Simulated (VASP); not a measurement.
# Sr2NCl (R-3m) in VASP: notebook

Runs on Sr2NCl. Level: PBE. Tasks: single point, electric field gradients.

Everything below comes from runs of VASP 6.6.1. Logs are shortened: lines on timing, memory, paths and dates and some standing lists are left out, and cuts for length are marked.

**1. The cell of the first run**

The structure is trigonal, space group R-3m (No. 166). Conventional cell: a = 3.893 Å, b = 3.893 Å, c = 21.116 Å, α = 90.00°, β = 90.00°, γ = 120.00°. Sr (site symmetry 3m) has 3 N at 2.62 Å and 3 Cl at 3.13 Å and 3 Sr at 3.51 Å within 3.6 Å. N (site symmetry -3m) has 6 Sr at 2.62 Å within 3.5 Å. Cl (site symmetry -3m) has 6 Sr at 3.13 Å and 6 Cl at 3.89 Å and 6 N at 4.18 Å within 4.2 Å.

**2. Single point, PBE**

Input file POSCAR:

```
Sr2NCl
1.0
    1.9465466373      1.1238392250      7.0388194648
   -1.9465466373      1.1238392250      7.0388194648
    0.0000000000     -2.2476784500      7.0388194648
Sr N Cl
2 1 1
Direct
    0.7695986600      0.7695986600      0.7695986600
    0.2304013400      0.2304013400      0.2304013400
    0.5000000000      0.5000000000      0.5000000000
    0.0000000000      0.0000000000      0.0000000000
```

Input file INCAR.step1:

```
SYSTEM = Sr2NCl
  PREC = Accurate
  ENCUT = 520
  EDIFF = 1E-7
  ISMEAR = -1
  SIGMA = 0.02
  LREAL = .FALSE.
  LASPH = .TRUE.
  NELM = 100
  ALGO = Normal
  ISIF = 2
  LWAVE = .FALSE.
  LCHARG = .TRUE.
  GGA = PE
  NBANDS = 24
```

Input file KPOINTS.step1:

```
regular mesh
0
G
  7 7 7
  0 0 0
```

Input file INCAR.step2:

```
SYSTEM = Sr2NCl
  PREC = Accurate
  ENCUT = 520
  EDIFF = 1E-7
  ISMEAR = -5
  SIGMA = 0.02
  LREAL = .FALSE.
  LASPH = .TRUE.
  NELM = 100
  ALGO = Normal
  ISIF = 2
  LWAVE = .FALSE.
  LCHARG = .FALSE.
  GGA = PE
  LORBIT = 11
  NEDOS = 2001
  ICHARG = 11
```

Input file KPOINTS.step2:

```
regular mesh
0
G
  11 11 11
  0 0 0
```

Potentials or basis: VASP PAW PBE potentials, release 64 (Sr_sv, N, Cl).

Started as:

```bash
$ cat potpaw_PBE.64/Sr_sv/POTCAR potpaw_PBE.64/N/POTCAR potpaw_PBE.64/Cl/POTCAR > POTCAR
$ cp INCAR.step1 INCAR
$ cp KPOINTS.step1 KPOINTS
$ mpirun -np 1 vasp_std > vasp.out
$ cp INCAR.step2 INCAR
$ cp KPOINTS.step2 KPOINTS
$ mpirun -np 1 vasp_std > vasp.out
```

OUTCAR:

```text
SYSTEM = Sr2NCl
   PREC = Accurate
   ENCUT = 520
   EDIFF = 1E-7
   ISMEAR = -5
   LREAL = .FALSE.
   LASPH = .TRUE.
   NELM = 100
   ISIF = 2
   GGA = PE
   LORBIT = 11
   ICHARG = 11

 ion  position               nearest neighbor table
   1  0.770  0.770  0.770-   3 2.62   3 2.62   3 2.62   4 3.13   4 3.13   4 3.13   2 3.51   2 3.51
                             2 3.51   2 4.89   2 4.89   2 4.89
   2  0.230  0.230  0.230-   3 2.62   3 2.62   3 2.62   4 3.13   4 3.13   4 3.13   1 3.51   1 3.51
                             1 3.51   1 4.89   1 4.89   1 4.89
   3  0.500  0.500  0.500-   2 2.62   1 2.62   2 2.62   2 2.62   1 2.62   1 2.62
   4  0.000  0.000  0.000-   1 3.13   2 3.13   1 3.13   1 3.13   2 3.13   2 3.13

  LATTYP: Found a trigonal (rhomboedric) cell.
 ALAT       =     7.3889808413
 COS(alpha) =     0.8611996563

  Lattice vectors:

 A1 = (   1.9465466373,   1.1238392250,   7.0388194648)
 A2 = (  -1.9465466373,   1.1238392250,   7.0388194648)
 A3 = (   0.0000000000,  -2.2476784500,   7.0388194648)

Analysis of symmetry for initial positions (statically):
=====================================================================
 Subroutine PRICEL returns:
 Original cell was already a primitive cell.

 Routine SETGRP: Setting up the symmetry group for a
 trigonal (rhombohedral) supercell.

 Subroutine GETGRP returns: Found 12 space group operations
 (whereof 12 operations were pure point group operations)
 out of a pool of 12 trial point group operations.

The static configuration has the point symmetry D_3d.

Analysis of symmetry for dynamics (positions and initial velocities):
=====================================================================
 Subroutine PRICEL returns:
 Original cell was already a primitive cell.

 Routine SETGRP: Setting up the symmetry group for a
 trigonal (rhombohedral) supercell.

 Subroutine GETGRP returns: Found 12 space group operations
 (whereof 12 operations were pure point group operations)
 out of a pool of 12 trial point group operations.

The dynamic configuration has the point symmetry D_3d.

 Subroutine INISYM returns: Found 12 space group operations
 (whereof 12 operations are pure point group operations),
 and found     1 'primitive' translations

----------------------------------------------------------------------------------------

                                     Primitive cell

  volume of cell :      92.3890

  direct lattice vectors                    reciprocal lattice vectors
     1.946546637  1.123839225  7.038819465     0.256865153  0.148301165  0.047356426
    -1.946546637  1.123839225  7.038819465    -0.256865153  0.148301165  0.047356426
     0.000000000 -2.247678450  7.038819465     0.000000000 -0.296602331  0.047356426

  length of vectors
     7.388980841  7.388980841  7.388980841     0.300359074  0.300359074  0.300359074

  position of ions in fractional coordinates (direct lattice)
     0.769598660  0.769598660  0.769598660
     0.230401340  0.230401340  0.230401340
     0.500000000  0.500000000  0.500000000
     0.000000000  0.000000000  0.000000000

  ion indices of the primitive-cell ions
   primitive index   ion index
                 1           1
                 2           2
                 3           3
                 4           4

----------------------------------------------------------------------------------------

 KPOINTS: regular mesh

Automatic generation of k-mesh.
 Grid dimensions read from file:
 generate k-points for:   11   11   11

 Generating k-lattice:

  Cartesian coordinates                     Fractional coordinates (reciprocal lattice)
     0.023351378  0.013481924  0.004305130     0.090909091 -0.000000000  0.000000000
    -0.023351378  0.013481924  0.004305130    -0.000000000  0.090909091  0.000000000
     0.000000000 -0.026963848  0.004305130     0.000000000  0.000000000  0.090909091

  Length of vectors
     0.027305370  0.027305370  0.027305370

  Shift w.r.t. Gamma in fractional coordinates (k-lattice)
     0.000000000  0.000000000  0.000000000

 TETIRR: Found    671 inequivalent tetrahedra from     7986

 Subroutine IBZKPT returns following result:
 ===========================================

 Found    146 irreducible k-points:

 Following reciprocal coordinates:
            Coordinates               Weight
  0.000000  0.000000  0.000000      1.000000
  0.090909 -0.000000 -0.000000      6.000000
  0.181818  0.000000 -0.000000      6.000000
  0.272727  0.000000  0.000000      6.000000
  0.363636 -0.000000  0.000000      6.000000
  0.454545 -0.000000  0.000000      6.000000
[... 16 lines left out ...]
 -0.272727  0.181818  0.000000     12.000000
 -0.181818  0.181818  0.000000      6.000000
 [... further k-points ...]
   k-points           NKPTS =    146   k-points in BZ     NKDIM =    146   number of bands    NBANDS=     20
   number of dos      NEDOS =   2001   number of ions     NIONS =      4
   total plane-waves  NPLWV = 175616
   dimension x,y,z NGX =    56 NGY =   56 NGZ =   56
   dimension x,y,z NGXF=   112 NGYF=  112 NGZF=  112
   ions per type =               2   1   1
   NGX,Y,Z   is equivalent  to a cutoff of  12.60, 12.60, 12.60 a.u.
   NGXF,Y,Z  is equivalent  to a cutoff of  25.20, 25.20, 25.20 a.u.
 SYSTEM =  Sr2NCl
   PREC   = accura    normal or accurate (medium, high low for compatibility)
   ISTART =      0    job   : 0-new  1-cont  2-samecut
   ICHARG =     11    charge: 1-file 2-atom 10-const
   ISPIN  =      1    spin polarized calculation?
   LNONCOLLINEAR =      F non collinear calculations
   LSORBIT =      F    spin-orbit coupling
   LASPH  =      T    aspherical Exc in radial PAW
   ENCUT  =  520.0 eV  38.22 Ry    6.18 a.u.  13.74 13.74 13.74*2*pi/ulx,y,z
   NELM   =    100;   NELMIN=  2; NELMDL=  0     # of ELM steps
   EDIFF  = 0.1E-06   stopping-criterion for ELM
   LREAL  =      F    real-space projection
   EDIFFG = 0.1E-05   stopping-criterion for IOM
   NSW    =      0    number of steps for IOM
   IBRION =     -1    ionic relax: 0-MD 1-quasi-New 2-CG
   NFREE  =      0    steps in history (QN), initial steepest desc. (CG)
   ISIF   =      2    stress and relaxation
   ISYM   =      2    0-nonsym 1-usesym 2-fastsym
   POTIM  = 0.5000    time-step for ionic-motion
   TEBEG  =    0.0;   TEEND  =   0.0 temperature during run
   PSTRESS=    0.0 pullay stress
   NELECT =      32.0000    total number of electrons
   NUPDOWN=      -1.0000    fix difference up-down
   EMIN   =  10.00;   EMAX   =-10.00  energy-range for DOS
   EFERMI =   0.00;   METHOD = LEGACY
   ISMEAR =    -5;   SIGMA  =   0.02  broadening in eV -4-tet -1-fermi 0-gaus
   EFERMI_NEDOS =   21; number of points for ismear=-14 and -15
   IALGO  =     38    algorithm
   IMIX   =      4    mixing-type and parameters
     AMIX     =   0.40;   BMIX     =  1.00
     AMIX_MAG =   1.60;   BMIX_MAG =  1.00
  volume/ion in A,a.u.               =      23.10       155.87
  Fermi-wavevector in a.u.,A,eV,Ry     =   1.149701  2.172619 17.984340  1.321812
  Thomas-Fermi vector in A             =   2.286369
   LORBIT       =     11    0 simple, 1 ext, 2 COOP (PROOUT), +10 PAW based schemes
   GGA     = PE    functional components
   LHFCALC =     F    Hartree Fock is set to
   AEXX    =    0.0000 exact exchange contribution
   IVDW    =     0    specifies the selected vdW correction
   LEPSILON=     F    determine dielectric tensor
   LRPA    =     F    only Hartree local field effects (RPA)
 non-spin polarized calculation
 Fermi weights with tetrahedron method with Bloechl corrections
  energy-cutoff  :      520.00
  volume of cell :       92.39
 maximum number of plane-waves:      2506

 number of electron      32.0000001 magnetization

 Free energy of the ion-electron system (eV)
  ---------------------------------------------------
  ext. energy  EPLUGINS =         0.00000000
  ---------------------------------------------------
  free energy    TOTEN  =       -19.14368885 eV

  energy without entropy =      -19.14368885  energy(sigma->0) =      -19.14368885

 E-fermi :   2.8537     XC(G=0):  -9.1770

 val. band max:        2.8376735276   @ k =  -0.4545  -0.4545   0.0909
 cond. band min:       4.7571029872   @ k =  -0.4545  -0.4545   0.0909
 fundamental gap:      1.9194294596
 Fermi energy:         2.8537419897

 k-point     1 :       0.0000    0.0000    0.0000
  band No.  band energies     occupation
      1     -31.1223      2.00000
      2     -31.0332      2.00000
      3     -14.2069      2.00000
      4     -13.0007      2.00000
      5     -13.0007      2.00000
      6     -12.9910      2.00000
[... 12 lines left out ...]
     19       7.1744      0.00000
     20       7.1746      0.00000

 k-point     2 :       0.0909   -0.0000   -0.0000
  band No.  band energies     occupation
      1     -31.1176      2.00000
      2     -31.0319      2.00000
      3     -14.1684      2.00000
      4     -13.1164      2.00000
      5     -13.0747      2.00000
      6     -13.0152      2.00000
[... 12 lines left out ...]
     19       6.8882      0.00000
     20       7.3508      0.00000
[... 465 lines left out ...]
      3     -13.7744      2.00000
      4     -13.5854      2.00000
      5     -13.4179      2.00000
      6     -13.2676      2.00000
[... 12 lines left out ...]
     19       7.1273      0.00000
     20       7.5022      0.00000

 k-point    24 :      -0.1818    0.1818    0.0000
  band No.  band energies     occupation
      1     -31.0782      2.00000
      2     -31.0243      2.00000
      3     -13.8303      2.00000
      4     -13.6027      2.00000
      5     -13.3438      2.00000
      6     -13.1757      2.00000
[... 12 lines left out ...]
     19       6.9893      0.00000
     20       7.6259      0.00000

 [... further k-points ...]

------------------------ aborting loop because EDIFF is reached ----------------------------------------

  FORCE on cell =-STRESS in cart. coord.  units (eV):
  Direction    XX          YY          ZZ          XY          YZ          ZX
  --------------------------------------------------------------------------------------
  -------------------------------------------------------------------------------------
  Total        0.5237061      0.5237061      0.6555761     -0.0000000     -0.0000000      0.0000000
  in kB        9.0819305      9.0819305     11.3687734     -0.0000000     -0.0000000      0.0000000
  external PRESSURE =       9.8442115 kB  Pullay stress =       0.0000000 kB

 VOLUME and BASIS-vectors are now :
 -----------------------------------------------------------------------------
  energy-cutoff  :      520.00
  volume of cell :       92.39
      direct lattice vectors                 reciprocal lattice vectors
     1.946546637  1.123839225  7.038819465     0.256865153  0.148301165  0.047356426
    -1.946546637  1.123839225  7.038819465    -0.256865153  0.148301165  0.047356426
     0.000000000 -2.247678450  7.038819465     0.000000000 -0.296602331  0.047356426

 POSITION                                       TOTAL-FORCE (eV/Angst)
 -----------------------------------------------------------------------------------
      0.00000      0.00000     16.25120         0.000000      0.000000      0.012195
      0.00000      0.00000      4.86526         0.000000     -0.000000     -0.012195
      0.00000      0.00000     10.55823        -0.000000      0.000000     -0.000000
      0.00000      0.00000      0.00000         0.000000     -0.000000      0.000000
 -----------------------------------------------------------------------------------
    total drift:                               -0.000000      0.000000     -0.000000

  FREE ENERGIE OF THE ION-ELECTRON SYSTEM (eV)
  ---------------------------------------------------
  free  energy   TOTEN  =       -19.1436888491 eV

  energy  without entropy=      -19.1436888491  energy(sigma->0) =      -19.14368885

 total charge

# of ion       s       p       d       tot
------------------------------------------
    1        2.024   5.780   0.269   8.073
    2        2.024   5.780   0.269   8.073
    3        1.244   2.327   0.000   3.572
    4        1.592   3.578   0.000   5.170
--------------------------------------------------
tot          6.885  17.466   0.538  24.888
```

Wall time 8.8 min (1 thread of Intel Xeon 6975P-C (Granite Rapids), shared host); peak memory 0.6 GiB.

Results:

- Valence electrons inside the program's atomic spheres: Sr 8.07; N 3.57; Cl 5.17

**3. Electric field gradients, PBE**

Input file INCAR:

```
SYSTEM = Sr2NCl
  PREC = Accurate
  ENCUT = 520
  EDIFF = 1E-8
  ISMEAR = -1
  SIGMA = 0.02
  LREAL = .FALSE.
  LASPH = .TRUE.
  NELM = 100
  ALGO = Normal
  ISIF = 2
  LWAVE = .FALSE.
  LCHARG = .FALSE.
  GGA = PE
  LEFG = .TRUE.
  NBANDS = 24
```

Input file KPOINTS:

```
regular mesh
0
G
  7 7 7
  0 0 0
```

POSCAR is that of step 2.

Potentials or basis: VASP PAW PBE potentials, release 64 (Sr_sv, N, Cl).

Started as:

```bash
$ cat potpaw_PBE.64/Sr_sv/POTCAR potpaw_PBE.64/N/POTCAR potpaw_PBE.64/Cl/POTCAR > POTCAR
$ mpirun -np 1 vasp_std > vasp.out
```

OUTCAR:

```text
SYSTEM = Sr2NCl
   PREC = Accurate
   ENCUT = 520
   EDIFF = 1E-8
   ISMEAR = -1
   LREAL = .FALSE.
   LASPH = .TRUE.
   NELM = 100
   ISIF = 2
   GGA = PE

 ion  position               nearest neighbor table
   1  0.770  0.770  0.770-   3 2.62   3 2.62   3 2.62   4 3.13   4 3.13   4 3.13   2 3.51   2 3.51
                             2 3.51   2 4.89   2 4.89   2 4.89
   2  0.230  0.230  0.230-   3 2.62   3 2.62   3 2.62   4 3.13   4 3.13   4 3.13   1 3.51   1 3.51
                             1 3.51   1 4.89   1 4.89   1 4.89
   3  0.500  0.500  0.500-   2 2.62   1 2.62   2 2.62   2 2.62   1 2.62   1 2.62
   4  0.000  0.000  0.000-   1 3.13   2 3.13   1 3.13   1 3.13   2 3.13   2 3.13

  LATTYP: Found a trigonal (rhomboedric) cell.
 ALAT       =     7.3889808413
 COS(alpha) =     0.8611996563

  Lattice vectors:

 A1 = (   1.9465466373,   1.1238392250,   7.0388194648)
 A2 = (  -1.9465466373,   1.1238392250,   7.0388194648)
 A3 = (   0.0000000000,  -2.2476784500,   7.0388194648)

Analysis of symmetry for initial positions (statically):
=====================================================================
 Subroutine PRICEL returns:
 Original cell was already a primitive cell.

 Routine SETGRP: Setting up the symmetry group for a
[... 852 lines left out ...]
      0.00000      0.00000      0.00000         0.000000     -0.000000      0.000000
 -----------------------------------------------------------------------------------
    total drift:                                0.000000     -0.000000      0.000000

  FREE ENERGIE OF THE ION-ELECTRON SYSTEM (eV)
  ---------------------------------------------------
  free  energy   TOTEN  =       -19.1433271383 eV

  energy  without entropy=      -19.1433271383  energy(sigma->0) =      -19.14332714

 Electric field gradients (V/A^2)
---------------------------------------------------------------------
 ion       V_xx      V_yy      V_zz      V_xy      V_xz      V_yz
---------------------------------------------------------------------
   1     -14.366   -14.366    28.731     0.000     0.000    -0.000
   2     -14.366   -14.366    28.731     0.000    -0.000    -0.000
   3      -4.651    -4.651     9.302     0.000     0.000    -0.000
   4      -9.250    -9.250    18.501     0.000     0.000    -0.000
---------------------------------------------------------------------

 Electric field gradients after diagonalization (V/A^2)
 (convention: |V_zz| > |V_xx| > |V_yy|)
----------------------------------------------------------------------
 ion       V_xx      V_yy      V_zz     asymmetry (V_yy - V_xx)/ V_zz
----------------------------------------------------------------------
   1     -14.366   -14.366    28.731       0.000
   2     -14.366   -14.366    28.731       0.000
   3      -4.651    -4.651     9.302       0.000
   4      -9.250    -9.250    18.501       0.000
----------------------------------------------------------------------

           NMR quadrupolar parameters

 Cq : quadrupolar parameter    Cq=e*Q*V_zz/h
 eta: asymmetry parameters     (V_yy - V_xx)/ V_zz
 Q  : nuclear electric quadrupole moment in mb (millibarn)
----------------------------------------------------------------------
 ion       Cq(MHz)       eta       Q (mb)
----------------------------------------------------------------------
   1       0.069       0.000       1.000
   2       0.069       0.000       1.000
   3       0.022       0.000       1.000
   4       0.045       0.000       1.000
----------------------------------------------------------------------
```

It took 4.1 min on 1 thread of Intel Xeon 6975P-C (Granite Rapids), shared host; peak memory 0.48 GiB.

What came out:

```
Free energy                             : -19.1433 eV
Pressure                                : 1.0 GPa
Largest force                           : 0.012 eV/Å
Band gap on the k mesh                  : 1.96 eV
Largest electric field gradient by atom : Sr +28.7; N +9.3; Cl +18.5 V/Å²
```

Forces on the atoms (eV/Å):
```
Sr   0.000  0.000  0.012
Sr   0.000  0.000 -0.012
N    0.000  0.000  0.000
Cl   0.000  0.000  0.000
```

Stress tensor (GPa, compression positive):
```
0.91 0.00 0.00
0.00 0.91 0.00
0.00 0.00 1.13
```

Electric field gradients, principal values (V/Å²):
| atom | least | middle | greatest (by size) |
| --- | --- | --- | --- |
| 1 Sr | -14.366 | -14.366 | 28.731 |
| 2 Sr | -14.366 | -14.366 | 28.731 |
| 3 N | -4.651 | -4.651 | 9.302 |
| 4 Cl | -9.250 | -9.250 | 18.501 |

Caveat: without QUAD_EFG the Cq values of the log hold for a quadrupole moment of 1 mb, not for the nuclei.
